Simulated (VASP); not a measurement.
# GaIr (Pm-3m) in VASP: further runs

The runs below take GaIr through single point, with r2SCAN.

All numbers are computed with VASP 6.6.1; they aren't measurements. Logs are shortened: lines on timing, memory, paths and dates and some standing lists are left out, and cuts for length are marked.

## Step 1: The cell of the first run

It takes space group Pm-3m (No. 221, cubic). The conventional cell has a = 2.964 Å, b = 2.964 Å, c = 2.964 Å, α = 90.00°, β = 90.00°, γ = 90.00°. Within 3.4 Å of Ga (site symmetry m-3m) lie 8 Ir at 2.57 Å and 6 Ga at 2.96 Å. Within 3.4 Å of Ir (site symmetry m-3m) lie 8 Ga at 2.57 Å and 6 Ir at 2.96 Å.

## Step 2: Single point, r2SCAN

File POSCAR:

```
GaIr
1.0
    2.9641866000      0.0000000000      0.0000000000
    0.0000000000      2.9641866000      0.0000000000
    0.0000000000      0.0000000000      2.9641866000
Ga Ir
1 1
Direct
    0.0000000000      0.0000000000      0.0000000000
    0.5000000000      0.5000000000      0.5000000000
```

File INCAR.step1:

```
PREC = Accurate
ENCUT = 520
ISMEAR = -1
SIGMA = 0.1
LREAL = False
LASPH = True
NELM = 100
NBANDS = 18
GGA = PE
ALGO = Normal
EDIFF = 1E-4
LWAVE = True
LCHARG = False
```

File INCAR.step2:

```
PREC = Accurate
ENCUT = 520
EDIFF = 1E-7
ISMEAR = -1
SIGMA = 0.1
LREAL = False
LASPH = True
NELM = 100
ALGO = Normal
ISIF = 2
LWAVE = False
LCHARG = False
METAGGA = R2SCAN
LMIXTAU = True
NBANDS = 18
ISTART = 1
```

File KPOINTS:

```
Automatic mesh
0
Gamma
  11 11 11
```

Potentials or basis: VASP PAW PBE potentials, release 64 (Ga_d, Ir).

Command:

```
$ cat potpaw_PBE.64/Ga_d/POTCAR potpaw_PBE.64/Ir/POTCAR > POTCAR
$ cp INCAR.step1 INCAR
$ mpirun -np 1 vasp_std > vasp.out
$ cp INCAR.step2 INCAR
$ mpirun -np 1 vasp_std > vasp.out
```

OUTCAR:

```text
PREC = Accurate
   ENCUT = 520
   EDIFF = 1E-7
   ISMEAR = -1
   LREAL = False
   LASPH = True
   NELM = 100
   ISIF = 2
   METAGGA = R2SCAN
   ISTART = 1

 ion  position               nearest neighbor table
   1  0.000  0.000  0.000-   2 2.57   2 2.57   2 2.57   2 2.57   2 2.57   2 2.57   2 2.57   2 2.57

   2  0.500  0.500  0.500-   1 2.57   1 2.57   1 2.57   1 2.57   1 2.57   1 2.57   1 2.57   1 2.57

  LATTYP: Found a simple cubic cell.
 ALAT       =     2.9641866000

  Lattice vectors:

 A1 = (   2.9641866000,   0.0000000000,   0.0000000000)
 A2 = (   0.0000000000,   2.9641866000,   0.0000000000)
 A3 = (   0.0000000000,   0.0000000000,   2.9641866000)

Analysis of symmetry for initial positions (statically):
=====================================================================
 Subroutine PRICEL returns:
 Original cell was already a primitive cell.

 Routine SETGRP: Setting up the symmetry group for a
 simple cubic supercell.

 Subroutine GETGRP returns: Found 48 space group operations
 (whereof 48 operations were pure point group operations)
 out of a pool of 48 trial point group operations.

The static configuration has the point symmetry O_h .

Analysis of symmetry for dynamics (positions and initial velocities):
=====================================================================
 Subroutine PRICEL returns:
 Original cell was already a primitive cell.

 Routine SETGRP: Setting up the symmetry group for a
 simple cubic supercell.

 Subroutine GETGRP returns: Found 48 space group operations
 (whereof 48 operations were pure point group operations)
 out of a pool of 48 trial point group operations.

The dynamic configuration has the point symmetry O_h .

 Subroutine INISYM returns: Found 48 space group operations
 (whereof 48 operations are pure point group operations),
 and found     1 'primitive' translations

----------------------------------------------------------------------------------------

                                     Primitive cell

  volume of cell :      26.0445

  direct lattice vectors                    reciprocal lattice vectors
     2.964186600  0.000000000  0.000000000     0.337360678  0.000000000  0.000000000
     0.000000000  2.964186600  0.000000000     0.000000000  0.337360678  0.000000000
     0.000000000  0.000000000  2.964186600     0.000000000  0.000000000  0.337360678

  length of vectors
     2.964186600  2.964186600  2.964186600     0.337360678  0.337360678  0.337360678

  position of ions in fractional coordinates (direct lattice)
     0.000000000  0.000000000  0.000000000
     0.500000000  0.500000000  0.500000000

  ion indices of the primitive-cell ions
   primitive index   ion index
                 1           1
                 2           2

----------------------------------------------------------------------------------------

 KPOINTS: Automatic mesh

Automatic generation of k-mesh.
 Grid dimensions read from file:
 generate k-points for:   11   11   11

 Generating k-lattice:

  Cartesian coordinates                     Fractional coordinates (reciprocal lattice)
     0.030669153  0.000000000  0.000000000     0.090909091  0.000000000  0.000000000
     0.000000000  0.030669153  0.000000000     0.000000000  0.090909091  0.000000000
     0.000000000  0.000000000  0.030669153     0.000000000  0.000000000  0.090909091

  Length of vectors
     0.030669153  0.030669153  0.030669153

  Shift w.r.t. Gamma in fractional coordinates (k-lattice)
     0.000000000  0.000000000  0.000000000

 Subroutine IBZKPT returns following result:
 ===========================================

 Found     56 irreducible k-points:

 Following reciprocal coordinates:
            Coordinates               Weight
  0.000000  0.000000  0.000000      1.000000
  0.090909  0.000000  0.000000      6.000000
  0.181818  0.000000  0.000000      6.000000
  0.272727  0.000000  0.000000      6.000000
  0.363636  0.000000  0.000000      6.000000
  0.454545  0.000000  0.000000      6.000000
[... 16 lines left out ...]
  0.181818  0.090909  0.090909     24.000000
  0.272727  0.090909  0.090909     24.000000
 [... further k-points ...]
   k-points           NKPTS =     56   k-points in BZ     NKDIM =     56   number of bands    NBANDS=     18
   number of dos      NEDOS =    301   number of ions     NIONS =      2
   total plane-waves  NPLWV =  13824
   dimension x,y,z NGX =    24 NGY =   24 NGZ =   24
   dimension x,y,z NGXF=    48 NGYF=   48 NGZF=   48
   ions per type =               1   1
   NGX,Y,Z   is equivalent  to a cutoff of  13.46, 13.46, 13.46 a.u.
   NGXF,Y,Z  is equivalent  to a cutoff of  26.92, 26.92, 26.92 a.u.
 SYSTEM =  unknown system
   PREC   = accura    normal or accurate (medium, high low for compatibility)
   ISTART =      1    job   : 0-new  1-cont  2-samecut
   ICHARG =      0    charge: 1-file 2-atom 10-const
   ISPIN  =      1    spin polarized calculation?
   LNONCOLLINEAR =      F non collinear calculations
   LSORBIT =      F    spin-orbit coupling
   LASPH  =      T    aspherical Exc in radial PAW
   ENCUT  =  520.0 eV  38.22 Ry    6.18 a.u.   5.51  5.51  5.51*2*pi/ulx,y,z
   NELM   =    100;   NELMIN=  2; NELMDL=  0     # of ELM steps
   EDIFF  = 0.1E-06   stopping-criterion for ELM
   LREAL  =      F    real-space projection
   EDIFFG = 0.1E-05   stopping-criterion for IOM
   NSW    =      0    number of steps for IOM
   IBRION =     -1    ionic relax: 0-MD 1-quasi-New 2-CG
   NFREE  =      0    steps in history (QN), initial steepest desc. (CG)
   ISIF   =      2    stress and relaxation
   ISYM   =      2    0-nonsym 1-usesym 2-fastsym
   POTIM  = 0.5000    time-step for ionic-motion
   TEBEG  =    0.0;   TEEND  =   0.0 temperature during run
   PSTRESS=    0.0 pullay stress
   NELECT =      22.0000    total number of electrons
   NUPDOWN=      -1.0000    fix difference up-down
   EMIN   =  10.00;   EMAX   =-10.00  energy-range for DOS
   EFERMI =   0.00;   METHOD = LEGACY
   ISMEAR =    -1;   SIGMA  =   0.10  broadening in eV -4-tet -1-fermi 0-gaus
   EFERMI_NEDOS =   21; number of points for ismear=-14 and -15
   IALGO  =     38    algorithm
   IMIX   =      4    mixing-type and parameters
     AMIX     =   0.40;   BMIX     =  1.00
     AMIX_MAG =   1.60;   BMIX_MAG =  1.00
  volume/ion in A,a.u.               =      13.02        87.88
  Fermi-wavevector in a.u.,A,eV,Ry     =   1.547546  2.924438 32.584567  2.394898
  Thomas-Fermi vector in A             =   2.652624
   LORBIT       =      0    0 simple, 1 ext, 2 COOP (PROOUT), +10 PAW based schemes
   METAGGA = R2SCAN    functional components
   LHFCALC =     F    Hartree Fock is set to
   AEXX    =    0.0000 exact exchange contribution
   IVDW    =     0    specifies the selected vdW correction
   LEPSILON=     F    determine dielectric tensor
   LRPA    =     F    only Hartree local field effects (RPA)
 non-spin polarized calculation
  energy-cutoff  :      520.00
  volume of cell :       26.04
 maximum number of plane-waves:       739
 NGX is ok and might be reduce to    24
   NGX = 11   NGY = 11   NGZ = 11

 number of electron      21.9999981 magnetization

 Free energy of the ion-electron system (eV)
  ---------------------------------------------------
  ext. energy  EPLUGINS =         0.00000000
  ---------------------------------------------------
  free energy    TOTEN  =       -64.61976159 eV

  energy without entropy =      -64.60020744  energy(sigma->0) =      -64.60998451

 E-fermi :  10.7792     XC(G=0): -15.2349

 val. band max:       10.7389043536   @ k =   0.4545   0.4545   0.0909
 cond. band min:      10.8989503999   @ k =   0.4545   0.3636   0.0000
 fundamental gap:      0.1600460463
 Fermi energy:        10.7792155315

 k-point     1 :       0.0000    0.0000    0.0000
  band No.  band energies     occupation
      1      -5.6968      2.00000
      2      -5.6968      2.00000
      3      -5.3831      2.00000
      4      -5.3831      2.00000
      5      -5.3831      2.00000
      6      -3.3989      2.00000
[... 10 lines left out ...]
     17      24.0876      0.00000
     18      29.8452      0.00000

 k-point     2 :       0.0909    0.0000    0.0000
  band No.  band energies     occupation
      1      -5.6896      2.00000
      2      -5.6733      2.00000
      3      -5.3877      2.00000
      4      -5.3877      2.00000
      5      -5.3800      2.00000
      6      -3.2169      2.00000
[... 10 lines left out ...]
     17      24.7728      0.00000
     18      29.9520      0.00000

 k-point     3 :       0.1818    0.0000    0.0000
  band No.  band energies     occupation
      1      -5.6702      2.00000
      2      -5.6113      2.00000
      3      -5.3997      2.00000
      4      -5.3997      2.00000
      5      -5.3715      2.00000
      6      -2.6802      2.00000
[... 10 lines left out ...]
     17      27.1298      0.00000
     18      29.7625      0.00000

 k-point     4 :       0.2727    0.0000    0.0000
  band No.  band energies     occupation
      1      -5.6448      2.00000
      2      -5.5315      2.00000
      3      -5.4153      2.00000
      4      -5.4153      2.00000
      5      -5.3604      2.00000
      6      -1.8170      2.00000
[... 375 lines left out ...]
      4      -5.3980      2.00000
      5      -5.3817      2.00000
      6      -2.8536      2.00000
[... 10 lines left out ...]
     17      24.1737      0.00000
     18      30.2440      0.00000

 k-point    23 :       0.1818    0.0909    0.0909
  band No.  band energies     occupation
      1      -5.6354      2.00000
      2      -5.5900      2.00000
      3      -5.4179      2.00000
      4      -5.4107      2.00000
      5      -5.3812      2.00000
      6      -2.3231      2.00000
[... 10 lines left out ...]
     17      26.6973      0.00000
     18      28.6786      0.00000

 k-point    24 :       0.2727    0.0909    0.0909
  band No.  band energies     occupation
      1      -5.6139      2.00000
      2      -5.5110      2.00000
      3      -5.4454      2.00000
      4      -5.4272      2.00000
      5      -5.3769      2.00000
      6      -1.4769      2.00000
[... 10 lines left out ...]
     17      26.1638      0.00000
     18      28.2113      0.00000

 [... further k-points ...]
[... 5 lines left out ...]
  --------------------------------------------------------------------------------------
  -------------------------------------------------------------------------------------
  Total        3.0779964      3.0779964      3.0779964      0.0000000     -0.0000000     -0.0000000
  in kB      189.3485878    189.3485878    189.3485878      0.0000000     -0.0000000     -0.0000000
  external PRESSURE =     189.3485878 kB  Pullay stress =       0.0000000 kB

 VOLUME and BASIS-vectors are now :
 -----------------------------------------------------------------------------
  energy-cutoff  :      520.00
  volume of cell :       26.04
      direct lattice vectors                 reciprocal lattice vectors
     2.964186600  0.000000000  0.000000000     0.337360678  0.000000000  0.000000000
     0.000000000  2.964186600  0.000000000     0.000000000  0.337360678  0.000000000
     0.000000000  0.000000000  2.964186600     0.000000000  0.000000000  0.337360678

 POSITION                                       TOTAL-FORCE (eV/Angst)
 -----------------------------------------------------------------------------------
      0.00000      0.00000      0.00000         0.000000      0.000000      0.000000
      1.48209      1.48209      1.48209         0.000000      0.000000      0.000000
 -----------------------------------------------------------------------------------
    total drift:                                0.000000      0.000000     -0.000000

  FREE ENERGIE OF THE ION-ELECTRON SYSTEM (eV)
  ---------------------------------------------------
  free  energy   TOTEN  =       -64.6197615878 eV

  energy  without entropy=      -64.6002074368  energy(sigma->0) =      -64.60998451
```

It took 52 s on 1 thread of AMD EPYC 7R13, shared host; peak memory 0.17 GiB.

What came out:

```
Free energy            : -64.6198 eV
Pressure               : 18.9 GPa
Band gap on the k mesh : zero (bands 11 and 12 overlap by 0.33 eV)
```

Levels at points of the mesh, in eV from the Fermi level:
| k point | band 9 | band 10 | band 11 | band 12 | band 13 | band 14 |
| --- | --- | --- | --- | --- | --- | --- |
| (0.00, 0.00, 0.00) | -1.78 | -1.78 | -1.78 | 4.04 | 4.04 | 4.04 |

Caveat: the cell stands under pressure; the PAW data sets were made with another functional, which shifts forces and pressure a little; spin-orbit coupling is left out, which moves the levels of the heavy elements.

## Step 3: Single point, r2SCAN

This run uses another cell than the first one, of 13.30 Å³/atom.

File POSCAR:

```
GaIr
1.0
    2.9850618400      0.0000000000      0.0000000000
    0.0000000000      2.9850618400      0.0000000000
    0.0000000000      0.0000000000      2.9850618400
Ga Ir
1 1
Direct
    0.0000000000      0.0000000000      0.0000000000
    0.5000000000      0.5000000000      0.5000000000
```

File INCAR.step1:

```
SYSTEM = GaIr
  PREC = Accurate
  ENCUT = 520
  ISMEAR = -1
  SIGMA = 0.1
  LREAL = .False.
  LASPH = .True.
  NELM = 80
  NBANDS = 18
  GGA = PE
  ALGO = Normal
  EDIFF = 1E-4
  LWAVE = .True.
  LCHARG = .False.
```

File INCAR.step2:

```
SYSTEM = GaIr
  PREC = Accurate
  ENCUT = 520
  EDIFF = 1E-7
  ISMEAR = -1
  SIGMA = 0.1
  LREAL = .False.
  LASPH = .True.
  NELM = 80
  ALGO = Normal
  ISIF = 2
  LWAVE = .False.
  LCHARG = .False.
  METAGGA = R2SCAN
  LMIXTAU = .True.
  NBANDS = 18
  ISTART = 1
```

File KPOINTS:

```
Automatic mesh
0
Gamma
  11 11 11
  0 0 0
```

Potentials or basis: VASP PAW PBE potentials, release 64 (Ga_d, Ir).

Command:

```
$ cat potpaw_PBE.64/Ga_d/POTCAR potpaw_PBE.64/Ir/POTCAR > POTCAR
$ cp INCAR.step1 INCAR
$ mpirun -np 1 vasp_std > vasp.out
$ cp INCAR.step2 INCAR
$ mpirun -np 1 vasp_std > vasp.out
```

Wall time 54 s (1 thread of AMD EPYC 7R13, shared host); peak memory 0.17 GiB.

The run converged. Its results:

| Item | Value |
| --- | --- |
| Free energy | -64.6733 eV |
| Pressure | 12.2 GPa |
| Band gap on the k mesh | zero (bands 11 and 12 overlap by 0.32 eV) |

Levels at points of the mesh, in eV from the Fermi level:
```csv
k point,band 9,band 10,band 11,band 12,band 13,band 14
"(0.00, 0.00, 0.00)",-1.72,-1.72,-1.72,4.03,4.03,4.03
```

Caveat: the cell stands under pressure; the PAW data sets were made with another functional, which shifts forces and pressure a little; spin-orbit coupling is left out, which moves the levels of the heavy elements.

## Step 4: Single point, r2SCAN

This run uses another cell than the first one, of 13.58 Å³/atom.

File POSCAR:

```
GaIr
1.0
    3.0056491200      0.0000000000      0.0000000000
    0.0000000000      3.0056491200      0.0000000000
    0.0000000000      0.0000000000      3.0056491200
Ga Ir
1 1
Direct
    0.0000000000      0.0000000000      0.0000000000
    0.5000000000      0.5000000000      0.5000000000
```

File INCAR.step1:

```
  PREC = Accurate
  ENCUT = 520
  ISMEAR = -1
  SIGMA = 0.1
  LREAL = False
  LASPH = True
  NELM = 80
  NBANDS = 18
  GGA = PE
  ALGO = Normal
  EDIFF = 1E-4
  LWAVE = True
  LCHARG = False
```

File INCAR.step2:

```
  PREC = Accurate
  ENCUT = 520
  EDIFF = 1E-6
  ISMEAR = -1
  SIGMA = 0.1
  LREAL = False
  LASPH = True
  NELM = 80
  ALGO = Normal
  ISIF = 2
  LWAVE = False
  LCHARG = False
  METAGGA = R2SCAN
  LMIXTAU = True
  NBANDS = 18
  ISTART = 1
```

File KPOINTS:

```
Automatic mesh
0
Gamma
  11 11 11
```

Command:

```
$ cat potpaw_PBE.64/Ga_d/POTCAR potpaw_PBE.64/Ir/POTCAR > POTCAR
$ cp INCAR.step1 INCAR
$ mpirun -np 1 vasp_std > vasp.out
$ cp INCAR.step2 INCAR
$ mpirun -np 1 vasp_std > vasp.out
```

It took 49 s on 1 thread of AMD EPYC 7R13, shared host; peak memory 0.17 GiB.

It converged, with:

```
Free energy            : -64.7050 eV
Pressure               : 6.3 GPa
Band gap on the k mesh : zero (bands 11 and 12 overlap by 0.30 eV)
```

Levels at points of the mesh, in eV from the Fermi level:
| k point | band 8 | band 9 | band 10 | band 11 | band 12 | band 13 | band 14 | band 15 |
| --- | --- | --- | --- | --- | --- | --- | --- | --- |
| (0.00, 0.00, 0.00) | -5.53 | -1.67 | -1.67 | -1.67 | 4.03 | 4.03 | 4.03 | 10.19 |

Caveat: the cell stands under pressure; the PAW data sets were made with another functional, which shifts forces and pressure a little; spin-orbit coupling is left out, which moves the levels of the heavy elements.

## Step 5: Single point, r2SCAN

This run uses another cell than the first one, of 13.85 Å³/atom.

File POSCAR:

```
GaIr
1.0
    3.0259581767      0.0000000000      0.0000000000
    0.0000000000      3.0259581767      0.0000000000
    0.0000000000      0.0000000000      3.0259581767
Ga Ir
1 1
Direct
    0.0000000000      0.0000000000      0.0000000000
    0.5000000000      0.5000000000      0.5000000000
```

File INCAR.step1:

```
PREC = Accurate ; ENCUT = 520
ISMEAR = -1 ; SIGMA = 0.1
LREAL = False ; LASPH = True
NELM = 80 ; NBANDS = 18
GGA = PE ; ALGO = Normal
EDIFF = 1E-4 ; LWAVE = True
LCHARG = False
```

File INCAR.step2:

```
PREC = Accurate ; ENCUT = 520
EDIFF = 1E-7 ; ISMEAR = -1
SIGMA = 0.1 ; LREAL = False
LASPH = True ; NELM = 80
ALGO = Normal ; ISIF = 2
LWAVE = False ; LCHARG = True
METAGGA = R2SCAN ; LMIXTAU = True
LELF = True ; LVHAR = True
NBANDS = 18 ; ISTART = 1
```

File KPOINTS:

```
regular mesh
0
Gamma
  10 10 10
```

Command:

```
$ cat potpaw_PBE.64/Ga_d/POTCAR potpaw_PBE.64/Ir/POTCAR > POTCAR
$ cp INCAR.step1 INCAR
$ mpirun -np 1 vasp_std > vasp.out
$ cp INCAR.step2 INCAR
$ mpirun -np 1 vasp_std > vasp.out
```

It took 56 s on 1 thread of AMD EPYC 7R13, shared host; peak memory 0.17 GiB.

It converged, with:

| Quantity | Value |
| --- | --- |
| Free energy | -64.7205 eV |
| Pressure | 0.9 GPa |
| Band gap on the k mesh | zero (bands 11 and 12 overlap by 0.75 eV) |

Levels at points of the mesh, in eV from the Fermi level:
| k point | band 7 | band 8 | band 9 | band 10 | band 11 | band 12 | band 13 | band 14 | band 15 | band 16 |
| --- | --- | --- | --- | --- | --- | --- | --- | --- | --- | --- |
| (0.00, 0.00, 0.00) | -5.36 | -5.36 | -1.63 | -1.63 | -1.63 | 4.03 | 4.03 | 4.03 | 9.91 | 12.93 |
| (0.50, 0.00, 0.00) | -8.60 | -4.99 | -3.85 | -3.85 | -1.58 | 0.27 | 9.05 | 11.43 | 11.43 | 11.64 |
| (0.50, 0.50, 0.00) | -5.11 | -3.63 | -3.63 | -2.85 | -2.85 | -0.18 | 2.96 | 3.66 | 8.87 | 13.15 |
| (0.50, 0.50, 0.50) | -7.01 | -7.01 | -1.47 | -0.08 | -0.08 | 3.50 | 3.50 | 3.50 | 6.64 | 7.43 |

Caveat: the PAW data sets were made with another functional, which shifts forces and pressure a little; spin-orbit coupling is left out, which moves the levels of the heavy elements.

## Step 6: Overview

```tsv
cell	k mesh	gap on the mesh (eV)	pressure (GPa)
a = 2.964 Å, 2 atoms	11 × 11 × 11	none	18.9
a = 2.985 Å, 2 atoms	11 × 11 × 11	none	12.2
a = 3.006 Å, 2 atoms	11 × 11 × 11	none	6.3
a = 3.026 Å, 2 atoms	10 × 10 × 10	none	0.9
```

Alike in all rows: task single point; level r2SCAN; potentials or basis VASP PAW PBE potentials, release 64 (Ga_d, Ir); no spin polarisation; cutoff (eV) 520; smearing fermi-dirac 0.1 eV.

Caveats: the PAW data sets were made with another functional, which shifts forces and pressure a little; spin-orbit coupling is left out, which moves the levels of the heavy elements; the cell stands under pressure (at least some runs).

Absolute energies hang on the potentials; compare differences alone.

The gap in the log of VASP goes by the Fermi energy; the results here count the filled bands.